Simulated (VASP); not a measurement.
# LuTlS2 (R-3m) in VASP: relaxation of the atoms with PBEsol+D4

Aim: the relaxation of the atoms of LuTlS2 with PBEsol+D4.

Program: VASP 6.6.1. These are calculated values, not measurements. Logs are shortened: lines on timing, memory, paths and dates and some standing lists are left out, and cuts for length are marked.

## (1) The cell of the first run

Symmetry: R-3m, No. 166, trigonal system. Conventional cell: a = 3.932 Å, b = 3.932 Å, c = 22.701 Å, α = 90.00°, β = 90.00°, γ = 120.00°. Within 3.5 Å of Lu (site symmetry -3m) lie 6 S at 2.69 Å. Tl (site symmetry -3m) has 6 S at 3.27 Å and 6 Tl at 3.93 Å and 6 Lu at 4.41 Å within 4.5 Å. S (site symmetry 3m) has 3 Lu at 2.69 Å and 3 Tl at 3.27 Å within 3.5 Å.

## (2) Relaxation of the atoms, PBEsol+D4 (strain hydro of +0.005)

The input, INCAR:

```
PREC = Accurate
ENCUT = 520
EDIFF = 1E-7
ISMEAR = 0
SIGMA = 0.01
LREAL = False
LASPH = True
NELM = 80
ALGO = Normal
ISIF = 2
LWAVE = False
LCHARG = False
GGA = PS
IVDW = 13
IBRION = 2
NSW = 50
EDIFFG = -0.002
```

The input, KPOINTS:

```
regular mesh
0
Gamma
  6 6 6
```

The input, POSCAR:

```
LuTlS2
1.0
    1.9660905593      1.1351229137      7.5670725751
   -1.9660905593      1.1351229137      7.5670725751
    0.0000000000     -2.2702458273      7.5670725751
Lu Tl S
1 1 2
Direct
    1.0000000000      0.0000000000      0.0000000000
    0.5000000000      0.5000000000      0.5000000000
    0.7299003960      0.7299003960      0.7299003960
    0.2700996040      0.2700996040      0.2700996040
```

Potentials or basis: VASP PAW PBE potentials, release 64 (Lu, Tl_d, S).

On the command line:

```sh
$ cat potpaw_PBE.64/Lu/POTCAR potpaw_PBE.64/Tl_d/POTCAR potpaw_PBE.64/S/POTCAR > POTCAR
$ mpirun -np 1 vasp_std > vasp.out
```

OUTCAR:

```text
PREC = Accurate
   ENCUT = 520
   EDIFF = 1E-7
   ISMEAR = 0
   LREAL = False
   LASPH = True
   NELM = 80
   ISIF = 2
   GGA = PS
   IVDW = 13
   IBRION = 2
   NSW = 50
   EDIFFG = -0.002

 ion  position               nearest neighbor table
   1  0.000  0.000  0.000-   3 2.69   4 2.69   3 2.69   3 2.69   4 2.69   4 2.69
   2  0.500  0.500  0.500-   4 3.27   3 3.27   4 3.27   4 3.27   3 3.27   3 3.27
   3  0.730  0.730  0.730-   1 2.69   1 2.69   1 2.69   2 3.27   2 3.27   2 3.27
   4  0.270  0.270  0.270-   1 2.69   1 2.69   1 2.69   2 3.27   2 3.27   2 3.27

  LATTYP: Found a trigonal (rhomboedric) cell.
 ALAT       =     7.9002913537
 COS(alpha) =     0.8761343701

  Lattice vectors:

 A1 = (   1.9660905593,   1.1351229137,   7.5670725751)
 A2 = (  -1.9660905593,   1.1351229137,   7.5670725751)
 A3 = (   0.0000000000,  -2.2702458273,   7.5670725751)

Analysis of symmetry for initial positions (statically):
=====================================================================
 Subroutine PRICEL returns:
 Original cell was already a primitive cell.

 Routine SETGRP: Setting up the symmetry group for a
 trigonal (rhombohedral) supercell.

 Subroutine GETGRP returns: Found 12 space group operations
 (whereof 12 operations were pure point group operations)
 out of a pool of 12 trial point group operations.

The static configuration has the point symmetry D_3d.

Analysis of symmetry for dynamics (positions and initial velocities):
=====================================================================
 Subroutine PRICEL returns:
 Original cell was already a primitive cell.

 Routine SETGRP: Setting up the symmetry group for a
 trigonal (rhombohedral) supercell.

 Subroutine GETGRP returns: Found 12 space group operations
 (whereof 12 operations were pure point group operations)
 out of a pool of 12 trial point group operations.

The dynamic configuration has the point symmetry D_3d.

 Subroutine INISYM returns: Found 12 space group operations
 (whereof 12 operations are pure point group operations),
 and found     1 'primitive' translations

----------------------------------------------------------------------------------------

                                     Primitive cell

  volume of cell :     101.3271

  direct lattice vectors                    reciprocal lattice vectors
     1.966090559  1.135122914  7.567072575     0.254311785  0.146826978  0.044050500
    -1.966090559  1.135122914  7.567072575    -0.254311785  0.146826978  0.044050500
     0.000000000 -2.270245827  7.567072575     0.000000000 -0.293653955  0.044050500

  length of vectors
     7.900291354  7.900291354  7.900291354     0.296939543  0.296939543  0.296939543

  position of ions in fractional coordinates (direct lattice)
     0.000000000  0.000000000  0.000000000
     0.500000000  0.500000000  0.500000000
     0.729900396  0.729900396  0.729900396
[... 69 lines left out ...]
   NGXF,Y,Z  is equivalent  to a cutoff of  25.25, 25.25, 25.25 a.u.
 SYSTEM =  unknown system
   PREC   = accura    normal or accurate (medium, high low for compatibility)
   ISTART =      0    job   : 0-new  1-cont  2-samecut
   ICHARG =      2    charge: 1-file 2-atom 10-const
   ISPIN  =      1    spin polarized calculation?
   LNONCOLLINEAR =      F non collinear calculations
   LSORBIT =      F    spin-orbit coupling
   LASPH  =      T    aspherical Exc in radial PAW
   ENCUT  =  520.0 eV  38.22 Ry    6.18 a.u.  14.69 14.69 14.69*2*pi/ulx,y,z
   NELM   =     80;   NELMIN=  2; NELMDL= -5     # of ELM steps
   EDIFF  = 0.1E-06   stopping-criterion for ELM
   LREAL  =      F    real-space projection
   EDIFFG = -.2E-02   stopping-criterion for IOM
   NSW    =     50    number of steps for IOM
   IBRION =      2    ionic relax: 0-MD 1-quasi-New 2-CG
   NFREE  =      1    steps in history (QN), initial steepest desc. (CG)
   ISIF   =      2    stress and relaxation
   ISYM   =      2    0-nonsym 1-usesym 2-fastsym
   POTIM  = 0.5000    time-step for ionic-motion
   TEBEG  =    0.0;   TEEND  =   0.0 temperature during run
   PSTRESS=    0.0 pullay stress
   NELECT =      50.0000    total number of electrons
   NUPDOWN=      -1.0000    fix difference up-down
   EMIN   =  10.00;   EMAX   =-10.00  energy-range for DOS
   EFERMI =   0.00;   METHOD = LEGACY
   ISMEAR =     0;   SIGMA  =   0.01  broadening in eV -4-tet -1-fermi 0-gaus
   EFERMI_NEDOS =   21; number of points for ismear=-14 and -15
   IALGO  =     38    algorithm
   IMIX   =      4    mixing-type and parameters
     AMIX     =   0.40;   BMIX     =  1.00
     AMIX_MAG =   1.60;   BMIX_MAG =  1.00
  volume/ion in A,a.u.               =      25.33       170.95
  Fermi-wavevector in a.u.,A,eV,Ry     =   1.293668  2.444679 22.770411  1.673578
  Thomas-Fermi vector in A             =   2.425300
   LORBIT       =      0    0 simple, 1 ext, 2 COOP (PROOUT), +10 PAW based schemes
   GGA     = PS    functional components
   LHFCALC =     F    Hartree Fock is set to
   AEXX    =    0.0000 exact exchange contribution
   IVDW    =    13    specifies the selected vdW correction
   LEPSILON=     F    determine dielectric tensor
   LRPA    =     F    only Hartree local field effects (RPA)
 conjugate gradient relaxation of ions
 non-spin polarized calculation
 Gauss-broadening in eV      SIGMA  =   0.01
  energy-cutoff  :      520.00
  volume of cell :      101.33
 maximum number of plane-waves:      2771
   NGX = 29   NGY = 29   NGZ = 29

--------------------------------------- Ionic step        1  -------------------------------------------

 number of electron      50.0000005 magnetization

 Free energy of the ion-electron system (eV)
  ---------------------------------------------------
  ext. energy  EPLUGINS =         0.00000000
  ---------------------------------------------------
  free energy    TOTEN  =       -22.11162149 eV

  energy without entropy =      -22.11162149  energy(sigma->0) =      -22.11162149

------------------------ aborting loop because EDIFF is reached ----------------------------------------

  DFT-D4 for vdW energy calculation

  Edisp (eV):   -0.75347
[... 75 lines left out ...]
--------------------------------------- Ionic step        3  -------------------------------------------

 number of electron      50.0000004 magnetization

 Free energy of the ion-electron system (eV)
  ---------------------------------------------------
  ext. energy  EPLUGINS =         0.00000000
  ---------------------------------------------------
  free energy    TOTEN  =       -22.11618737 eV

  energy without entropy =      -22.11618737  energy(sigma->0) =      -22.11618737

 E-fermi :   3.8649     XC(G=0):  -9.9404

 val. band max:        3.7839316483   @ k =   0.5000   0.5000   0.5000
 cond. band min:       4.8231273756   @ k =   0.5000   0.5000   0.0000
 fundamental gap:      1.0391957274
 Fermi energy:         3.8648503068

 k-point     1 :       0.0000    0.0000    0.0000
  band No.  band energies     occupation
      1     -52.0107      2.00000
      2     -22.7506      2.00000
      3     -22.6388      2.00000
      4     -22.6388      2.00000
      5      -9.0566      2.00000
      6      -8.0132      2.00000
[... 781 lines left out ...]
     29       7.3768      0.00000
     30       8.2606      0.00000

 [... further k-points ...]

------------------------ aborting loop because EDIFF is reached ----------------------------------------

  DFT-D4 for vdW energy calculation

  Edisp (eV):   -0.75065
[... 27 lines left out ...]
  FREE ENERGIE OF THE ION-ELECTRON SYSTEM (eV)
  ---------------------------------------------------
  free  energy   TOTEN  =       -22.8668393568 eV

  energy  without entropy=      -22.8668393568  energy(sigma->0) =      -22.86683936

 reached required accuracy - stopping structural energy minimisation
```

CONTCAR:

```text
LuTlS2
   1.00000000000000
     1.9660905593000000    1.1351229137000001    7.5670725751000001
    -1.9660905593000000    1.1351229137000001    7.5670725751000001
     0.0000000000000000   -2.2702458273000001    7.5670725751000001
  Lu              Tl              S
     1     1     2
Direct
     0.0000000000000000    0.0000000000000000    0.0000000000000000
     0.5000000000000000    0.5000000000000000    0.5000000000000000
     0.7304122378095799    0.7304122378095799    0.7304122378095799
     0.2695877621904202    0.2695877621904202    0.2695877621904202

  0.00000000E+00  0.00000000E+00  0.00000000E+00
  0.00000000E+00  0.00000000E+00  0.00000000E+00
  0.00000000E+00  0.00000000E+00  0.00000000E+00
  0.00000000E+00  0.00000000E+00  0.00000000E+00
```

Run time: 11 min. Hardware: 1 thread of Intel Xeon Platinum 8259CL at 2.50GHz (Skylake/Cascade Lake), shared host; peak memory 0.6 GiB.

What came out:

- Free energy: -22.8668 eV
- Energy gained by relaxing: 0.4 meV/atom
- Ionic steps: 3
- Pressure after relaxing: -2.2 GPa
- Band gap on the k mesh: 1.04 eV (least direct gap 2.34 eV)
- Dispersion energy per atom: -0.188 eV

Stress tensor (GPa, compression positive):
```
-2.14  0.00  0.00
 0.00 -2.14  0.00
 0.00  0.00 -2.48
```

Step by step:
```tsv
step	energy change (eV)	largest force (eV/Å)	pressure (GPa)
1	0.0000	0.1459	-2.43
2	-0.0015	0.0600	-2.34
3	-0.0017	0.0013	-2.25
```

Final structure:
```
CELL_PARAMETERS angstrom
1.96609 1.13512 7.56707
-1.96609 1.13512 7.56707
0.00000 -2.27025 7.56707
ATOMIC_POSITIONS crystal
Lu 0.00000 0.00000 0.00000
Tl 0.50000 0.50000 0.50000
S 0.73041 0.73041 0.73041
S 0.26959 0.26959 0.26959
```

Caveat: the cell differs from its parent crystal (strain hydro of +0.005); the PAW data sets were made with another functional, which shifts forces and pressure a little; spin-orbit coupling is left out, which moves the levels of the heavy elements.
